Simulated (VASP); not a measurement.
# ZnPt3 (Pm-3m) in VASP: further runs

Runs on ZnPt3. Level: PBEsol. Tasks: single point, relaxation of cell and atoms.

Program: VASP 6.6.1. These are calculated values, not measurements. Logs are shortened: lines on timing, memory, paths and dates and some standing lists are left out, and cuts for length are marked.

### Step 1. The cell of the first run

Symmetry: Pm-3m, No. 221, cubic system. The conventional cell has a = 3.875 Å, b = 3.875 Å, c = 3.875 Å, α = 90.00°, β = 90.00°, γ = 90.00°. Within 3.6 Å of Zn (site symmetry m-3m) lie 12 Pt at 2.74 Å. Within 3.6 Å of Pt (site symmetry 4/mmm) lie 4 Zn at 2.74 Å and 8 Pt at 2.74 Å.

### Step 2. Single point, PBEsol

Contents of INCAR:

```
SYSTEM = ZnPt3
ALGO = Fast
EDIFF = 1E-7
ENCUT = 520
GGA = PS
ISIF = 2
ISMEAR = 0
LASPH = .True.
LCHARG = .True.
LELF = .True.
LREAL = .False.
LVHAR = .True.
LWAVE = .False.
NBANDS = 29
NELM = 100
PREC = Accurate
SIGMA = 0.1
```

Contents of KPOINTS:

```
k-points
0
Gamma
  12 12 12
  0 0 0
```

Contents of POSCAR:

```
ZnPt3
1.0
    3.8747767717      0.0000000000      0.0000000000
    0.0000000000      3.8747767717      0.0000000000
    0.0000000000      0.0000000000      3.8747767717
Zn Pt
1 3
Direct
    0.0000000000      0.0000000000      0.0000000000
    0.0000000000      0.5000000000      0.5000000000
    0.5000000000      0.0000000000      0.5000000000
    0.5000000000      0.5000000000      0.0000000000
```

Potentials or basis: VASP PAW PBE potentials, release 64 (Zn, Pt).

Started as:

```
cat potpaw_PBE.64/Zn/POTCAR potpaw_PBE.64/Pt/POTCAR > POTCAR
mpirun -np 1 vasp_std > vasp.out
```

OUTCAR:

```text
SYSTEM = ZnPt3
   EDIFF = 1E-7
   ENCUT = 520
   GGA = PS
   ISIF = 2
   ISMEAR = 0
   LASPH = .True.
   LREAL = .False.
   NELM = 100
   PREC = Accurate

 ion  position               nearest neighbor table
   1  0.000  0.000  0.000-   2 2.74   3 2.74   4 2.74   2 2.74   3 2.74   2 2.74   4 2.74   2 2.74
                             3 2.74   4 2.74   3 2.74   4 2.74
   2  0.000  0.500  0.500-   1 2.74   3 2.74   4 2.74   1 2.74   4 2.74   1 2.74   3 2.74   1 2.74
                             3 2.74   4 2.74   4 2.74   3 2.74
   3  0.500  0.000  0.500-   1 2.74   2 2.74   4 2.74   1 2.74   4 2.74   2 2.74   4 2.74   4 2.74
                             1 2.74   2 2.74   1 2.74   2 2.74
   4  0.500  0.500  0.000-   1 2.74   2 2.74   3 2.74   2 2.74   3 2.74   1 2.74   3 2.74   3 2.74
                             1 2.74   2 2.74   2 2.74   1 2.74

  LATTYP: Found a simple cubic cell.
 ALAT       =     3.8747767717

  Lattice vectors:

 A1 = (   3.8747767717,   0.0000000000,   0.0000000000)
 A2 = (   0.0000000000,   3.8747767717,   0.0000000000)
 A3 = (   0.0000000000,   0.0000000000,   3.8747767717)

Analysis of symmetry for initial positions (statically):
=====================================================================
 Subroutine PRICEL returns:
 Original cell was already a primitive cell.

 Routine SETGRP: Setting up the symmetry group for a
 simple cubic supercell.

 Subroutine GETGRP returns: Found 48 space group operations
 (whereof 48 operations were pure point group operations)
 out of a pool of 48 trial point group operations.

The static configuration has the point symmetry O_h .

Analysis of symmetry for dynamics (positions and initial velocities):
=====================================================================
 Subroutine PRICEL returns:
 Original cell was already a primitive cell.

 Routine SETGRP: Setting up the symmetry group for a
 simple cubic supercell.

 Subroutine GETGRP returns: Found 48 space group operations
 (whereof 48 operations were pure point group operations)
 out of a pool of 48 trial point group operations.

The dynamic configuration has the point symmetry O_h .

 Subroutine INISYM returns: Found 48 space group operations
 (whereof 48 operations are pure point group operations),
 and found     1 'primitive' translations

----------------------------------------------------------------------------------------

                                     Primitive cell

  volume of cell :      58.1755

  direct lattice vectors                    reciprocal lattice vectors
     3.874776772  0.000000000  0.000000000     0.258079383  0.000000000  0.000000000
     0.000000000  3.874776772  0.000000000     0.000000000  0.258079383  0.000000000
     0.000000000  0.000000000  3.874776772     0.000000000  0.000000000  0.258079383

  length of vectors
     3.874776772  3.874776772  3.874776772     0.258079383  0.258079383  0.258079383

  position of ions in fractional coordinates (direct lattice)
     0.000000000  0.000000000  0.000000000
     0.000000000  0.500000000  0.500000000
     0.500000000  0.000000000  0.500000000
     0.500000000  0.500000000  0.000000000

  ion indices of the primitive-cell ions
   primitive index   ion index
                 1           1
                 2           2
                 3           3
                 4           4

----------------------------------------------------------------------------------------

 KPOINTS: k-points

Automatic generation of k-mesh.
 Grid dimensions read from file:
 generate k-points for:   12   12   12

 Generating k-lattice:

  Cartesian coordinates                     Fractional coordinates (reciprocal lattice)
     0.021506615  0.000000000  0.000000000     0.083333333  0.000000000  0.000000000
     0.000000000  0.021506615  0.000000000     0.000000000  0.083333333  0.000000000
     0.000000000  0.000000000  0.021506615     0.000000000  0.000000000  0.083333333

  Length of vectors
     0.021506615  0.021506615  0.021506615

  Shift w.r.t. Gamma in fractional coordinates (k-lattice)
     0.000000000  0.000000000  0.000000000

 Subroutine IBZKPT returns following result:
 ===========================================

 Found     84 irreducible k-points:

 Following reciprocal coordinates:
            Coordinates               Weight
  0.000000  0.000000  0.000000      1.000000
  0.083333  0.000000  0.000000      6.000000
  0.166667  0.000000  0.000000      6.000000
  0.250000  0.000000  0.000000      6.000000
  0.333333  0.000000  0.000000      6.000000
  0.416667  0.000000  0.000000      6.000000
[... 16 lines left out ...]
  0.333333  0.333333  0.000000     12.000000
  0.416667  0.333333  0.000000     24.000000
 [... further k-points ...]
   k-points           NKPTS =     84   k-points in BZ     NKDIM =     84   number of bands    NBANDS=     29
   number of dos      NEDOS =    301   number of ions     NIONS =      4
   total plane-waves  NPLWV =  27000
   dimension x,y,z NGX =    30 NGY =   30 NGZ =   30
   dimension x,y,z NGXF=    60 NGYF=   60 NGZF=   60
   ions per type =               1   3
   NGX,Y,Z   is equivalent  to a cutoff of  12.87, 12.87, 12.87 a.u.
   NGXF,Y,Z  is equivalent  to a cutoff of  25.74, 25.74, 25.74 a.u.
 SYSTEM =  ZnPt3
   PREC   = accura    normal or accurate (medium, high low for compatibility)
   ISTART =      0    job   : 0-new  1-cont  2-samecut
   ICHARG =      2    charge: 1-file 2-atom 10-const
   ISPIN  =      1    spin polarized calculation?
   LNONCOLLINEAR =      F non collinear calculations
   LSORBIT =      F    spin-orbit coupling
   LASPH  =      T    aspherical Exc in radial PAW
   ENCUT  =  520.0 eV  38.22 Ry    6.18 a.u.   7.20  7.20  7.20*2*pi/ulx,y,z
   NELM   =    100;   NELMIN=  2; NELMDL= -5     # of ELM steps
   EDIFF  = 0.1E-06   stopping-criterion for ELM
   LREAL  =      F    real-space projection
   EDIFFG = 0.1E-05   stopping-criterion for IOM
   NSW    =      0    number of steps for IOM
   IBRION =     -1    ionic relax: 0-MD 1-quasi-New 2-CG
   NFREE  =      0    steps in history (QN), initial steepest desc. (CG)
   ISIF   =      2    stress and relaxation
   ISYM   =      2    0-nonsym 1-usesym 2-fastsym
   POTIM  = 0.5000    time-step for ionic-motion
   TEBEG  =    0.0;   TEEND  =   0.0 temperature during run
   PSTRESS=    0.0 pullay stress
   NELECT =      42.0000    total number of electrons
   NUPDOWN=      -1.0000    fix difference up-down
   EMIN   =  10.00;   EMAX   =-10.00  energy-range for DOS
   EFERMI =   0.00;   METHOD = LEGACY
   ISMEAR =     0;   SIGMA  =   0.10  broadening in eV -4-tet -1-fermi 0-gaus
   EFERMI_NEDOS =   21; number of points for ismear=-14 and -15
   IALGO  =     68    algorithm
   IMIX   =      4    mixing-type and parameters
     AMIX     =   0.40;   BMIX     =  1.00
     AMIX_MAG =   1.60;   BMIX_MAG =  1.00
  volume/ion in A,a.u.               =      14.54        98.15
  Fermi-wavevector in a.u.,A,eV,Ry     =   1.468626  2.775301 29.345897  2.156863
  Thomas-Fermi vector in A             =   2.584101
   LORBIT       =      0    0 simple, 1 ext, 2 COOP (PROOUT), +10 PAW based schemes
   GGA     = PS    functional components
   LHFCALC =     F    Hartree Fock is set to
   AEXX    =    0.0000 exact exchange contribution
   IVDW    =     0    specifies the selected vdW correction
   LEPSILON=     F    determine dielectric tensor
   LRPA    =     F    only Hartree local field effects (RPA)
 non-spin polarized calculation
 RMM-DIIS sequential band-by-band and
 Gauss-broadening in eV      SIGMA  =   0.10
  energy-cutoff  :      520.00
  volume of cell :       58.18
 maximum number of plane-waves:      1596
 NGX is ok and might be reduce to    30
   NGX = 15   NGY = 15   NGZ = 15

 number of electron      41.9999957 magnetization

 Free energy of the ion-electron system (eV)
  ---------------------------------------------------
  ext. energy  EPLUGINS =         0.00000000
  ---------------------------------------------------
  free energy    TOTEN  =       -23.76307153 eV

  energy without entropy =      -23.74550654  energy(sigma->0) =      -23.75428903

 E-fermi :   9.2728     XC(G=0): -13.3841

 val. band max:        9.2709457179   @ k =   0.5000   0.5000   0.1667
 cond. band min:       9.2755547430   @ k =   0.0833   0.0833   0.0833
 fundamental gap:      0.0046090251
 Fermi energy:         9.2728378310

 k-point     1 :       0.0000    0.0000    0.0000
  band No.  band energies     occupation
      1      -1.0676      2.00000
      2       1.7876      2.00000
      3       1.7876      2.00000
      4       2.0058      2.00000
      5       2.0402      2.00000
      6       2.0402      2.00000
[... 21 lines left out ...]
     28      19.2593      0.00000
     29      19.2593      0.00000

 k-point     2 :       0.0833    0.0000    0.0000
  band No.  band energies     occupation
      1      -0.9774      2.00000
      2       1.8123      2.00000
      3       1.8223      2.00000
      4       2.0577      2.00000
      5       2.0665      2.00000
      6       2.0676      2.00000
[... 21 lines left out ...]
     28      19.3362      0.00000
     29      19.3363      0.00000

 k-point     3 :       0.1667    0.0000    0.0000
  band No.  band energies     occupation
      1      -0.7102      2.00000
      2       1.8777      2.00000
      3       1.9168      2.00000
      4       2.1071      2.00000
      5       2.1456      2.00000
      6       2.1456      2.00000
[... 21 lines left out ...]
     28      19.3931      0.00000
     29      19.3931      0.00000

 k-point     4 :       0.2500    0.0000    0.0000
  band No.  band energies     occupation
      1      -0.2785      2.00000
      2       1.9606      2.00000
      3       2.0448      2.00000
      4       2.1783      2.00000
      5       2.2607      2.00000
      6       2.2607      2.00000
[... 21 lines left out ...]
     28      19.0758      0.00000
     29      19.6448      0.00000

 k-point     5 :       0.3333    0.0000    0.0000
  band No.  band energies     occupation
      1       0.2922      2.00000
      2       2.0173      2.00000
      3       2.1704      2.00000
      4       2.2548      2.00000
      5       2.3883      2.00000
      6       2.3883      2.00000
[... 21 lines left out ...]
     28      18.3553      0.00000
     29      19.3912      0.00000
[... 510 lines left out ...]
     28      18.9530      0.00000
     29      20.7531      0.00000

 k-point    22 :       0.5000    0.2500    0.0000
  band No.  band energies     occupation
      1       2.0268      2.00000
      2       2.0765      2.00000
      3       2.4217      2.00000
      4       2.4227      2.00000
      5       2.5251      2.00000
      6       2.5947      2.00000
[... 21 lines left out ...]
     28      18.9559      0.00000
     29      21.0806      0.00000

 k-point    23 :       0.3333    0.3333    0.0000
  band No.  band energies     occupation
      1       1.4027      2.00000
      2       2.2915      2.00000
      3       2.4242      2.00000
      4       2.4614      2.00000
      5       2.4749      2.00000
      6       2.5219      2.00000
[... 21 lines left out ...]
     28      19.7824      0.00000
     29      20.5238      0.00000

 k-point    24 :       0.4167    0.3333    0.0000
  band No.  band energies     occupation
      1       1.8939      2.00000
      2       2.3426      2.00000
      3       2.4584      2.00000
      4       2.5080      2.00000
      5       2.5110      2.00000
      6       2.6039      2.00000
[... 21 lines left out ...]
     28      19.6120      0.00000
     29      20.2046      0.00000

 [... further k-points ...]

------------------------ aborting loop because EDIFF is reached ----------------------------------------

  FORCE on cell =-STRESS in cart. coord.  units (eV):
  Direction    XX          YY          ZZ          XY          YZ          ZX
  --------------------------------------------------------------------------------------
  -------------------------------------------------------------------------------------
  Total       -0.0057715     -0.0057715     -0.0057715      0.0000000      0.0000000     -0.0000000
  in kB       -0.1589495     -0.1589495     -0.1589495      0.0000000      0.0000000     -0.0000000
  external PRESSURE =      -0.1589495 kB  Pullay stress =       0.0000000 kB

 VOLUME and BASIS-vectors are now :
 -----------------------------------------------------------------------------
  energy-cutoff  :      520.00
  volume of cell :       58.18
      direct lattice vectors                 reciprocal lattice vectors
     3.874776772  0.000000000  0.000000000     0.258079383  0.000000000  0.000000000
     0.000000000  3.874776772  0.000000000     0.000000000  0.258079383  0.000000000
     0.000000000  0.000000000  3.874776772     0.000000000  0.000000000  0.258079383

 POSITION                                       TOTAL-FORCE (eV/Angst)
 -----------------------------------------------------------------------------------
      0.00000      0.00000      0.00000         0.000000      0.000000      0.000000
      0.00000      1.93739      1.93739         0.000000      0.000000      0.000000
      1.93739      0.00000      1.93739         0.000000      0.000000      0.000000
      1.93739      1.93739      0.00000         0.000000      0.000000      0.000000
 -----------------------------------------------------------------------------------
    total drift:                                0.000000      0.000000     -0.000000

  FREE ENERGIE OF THE ION-ELECTRON SYSTEM (eV)
  ---------------------------------------------------
  free  energy   TOTEN  =       -23.7630715251 eV

  energy  without entropy=      -23.7455065385  energy(sigma->0) =      -23.75428903
```

Run time: 2.8 min. Hardware: 1 thread of Oxide Virtual Turin-like, shared host; peak memory 0.22 GiB.

What came out:

| Quantity | Value |
| --- | --- |
| Free energy | -23.7631 eV |
| Pressure | 0.0 GPa |
| Band gap on the k mesh | zero (bands 21 and 22 overlap by 1.21 eV) |

Caveat: the PAW data sets were made with another functional, which shifts forces and pressure a little; spin-orbit coupling is left out, which moves the levels of the heavy elements.

### Step 3. Relaxation of cell and atoms, PBEsol

This run uses another cell than the first one, of 15.16 Å³/atom.

Contents of INCAR:

```
SYSTEM = ZnPt3
  ALGO = Fast
  EDIFF = 1E-6
  EDIFFG = -0.005
  ENCUT = 600
  GGA = PS
  IBRION = 2
  ISIF = 3
  ISMEAR = 0
  LASPH = .True.
  LCHARG = .False.
  LREAL = .False.
  LWAVE = .False.
  NELM = 60
  NSW = 70
  PREC = Accurate
  SIGMA = 0.1
```

KPOINTS is that of step 2.

Contents of POSCAR:

```
ZnPt3
1.0
    3.9289086101      0.0000000000      0.0000000000
    0.0000000000      3.9289086101      0.0000000000
    0.0000000000      0.0000000000      3.9289086101
Zn Pt
1 3
Direct
    0.0000000000      0.0000000000      0.0000000000
    0.0000000000      0.5000000000      0.5000000000
    0.5000000000      0.0000000000      0.5000000000
    0.5000000000      0.5000000000      0.0000000000
```

Potentials or basis: VASP PAW PBE potentials, release 64 (Zn, Pt).

Started as:

```
cat potpaw_PBE.64/Zn/POTCAR potpaw_PBE.64/Pt/POTCAR > POTCAR
mpirun -np 1 vasp_std > vasp.out
```

Run time: 7.7 min. Hardware: 1 thread of Oxide Virtual Turin-like, shared host; peak memory 0.27 GiB.

The run converged. Its results:

```yaml
Free_energy: -23.7635 eV
Relaxed_volume: 14.55 Å³/atom
Relaxed_cell: a = 3.875 Å, b = 3.875 Å, c = 3.875 Å, α = 90.00°, β = 90.00°, γ = 90.00°
Space_group_after_relaxing_to_0.1_Å: Pm-3m (No. 221)
Energy_gained_by_relaxing: 18.4 meV/atom
Ionic_steps: 4
Pressure_after_relaxing: 0.0 GPa
Band_gap_on_the_k_mesh: zero (bands 21 and 22 overlap by 1.20 eV)
```

Step by step:
```csv
step,energy change (eV),largest force (eV/Å),pressure (GPa),volume (Å³)
1,0.0000,0.0000,-9.14,60.65
2,0.2951,0.0000,26.79,53.37
3,-0.0734,0.0000,-0.37,58.26
4,-0.0735,0.0000,0.00,58.19
```

Final structure:
```xyz
4
Lattice="3.8750 0.0000 0.0000 0.0000 3.8750 0.0000 0.0000 0.0000 3.8750" Properties=species:S:1:pos:R:3 pbc="T T T"
Zn    0.0000    0.0000    0.0000
Pt    0.0000    1.9375    1.9375
Pt    1.9375    0.0000    1.9375
Pt    1.9375    1.9375    0.0000
```

Levels at points of the mesh, in eV from the Fermi level:
```tsv
k point	band 17	band 18	band 19	band 20	band 21	band 22	band 23	band 24	band 25
(0.00, 0.00, 0.00)	-0.69	0.32	0.78	0.78	0.78	1.11	1.11	1.11	7.02
(0.50, 0.00, 0.00)	-2.27	-1.98	-1.98	-1.76	-0.60	0.78	5.16	7.05	7.07
(0.50, 0.50, 0.00)	-2.43	-2.41	-1.60	-1.35	-1.34	0.09	2.03	2.03	8.18
(0.50, 0.50, 0.50)	-1.27	-1.24	-1.24	-1.24	-0.37	0.32	0.32	0.32	4.46
```

Caveat: the PAW data sets were made with another functional, which shifts forces and pressure a little; spin-orbit coupling is left out, which moves the levels of the heavy elements.
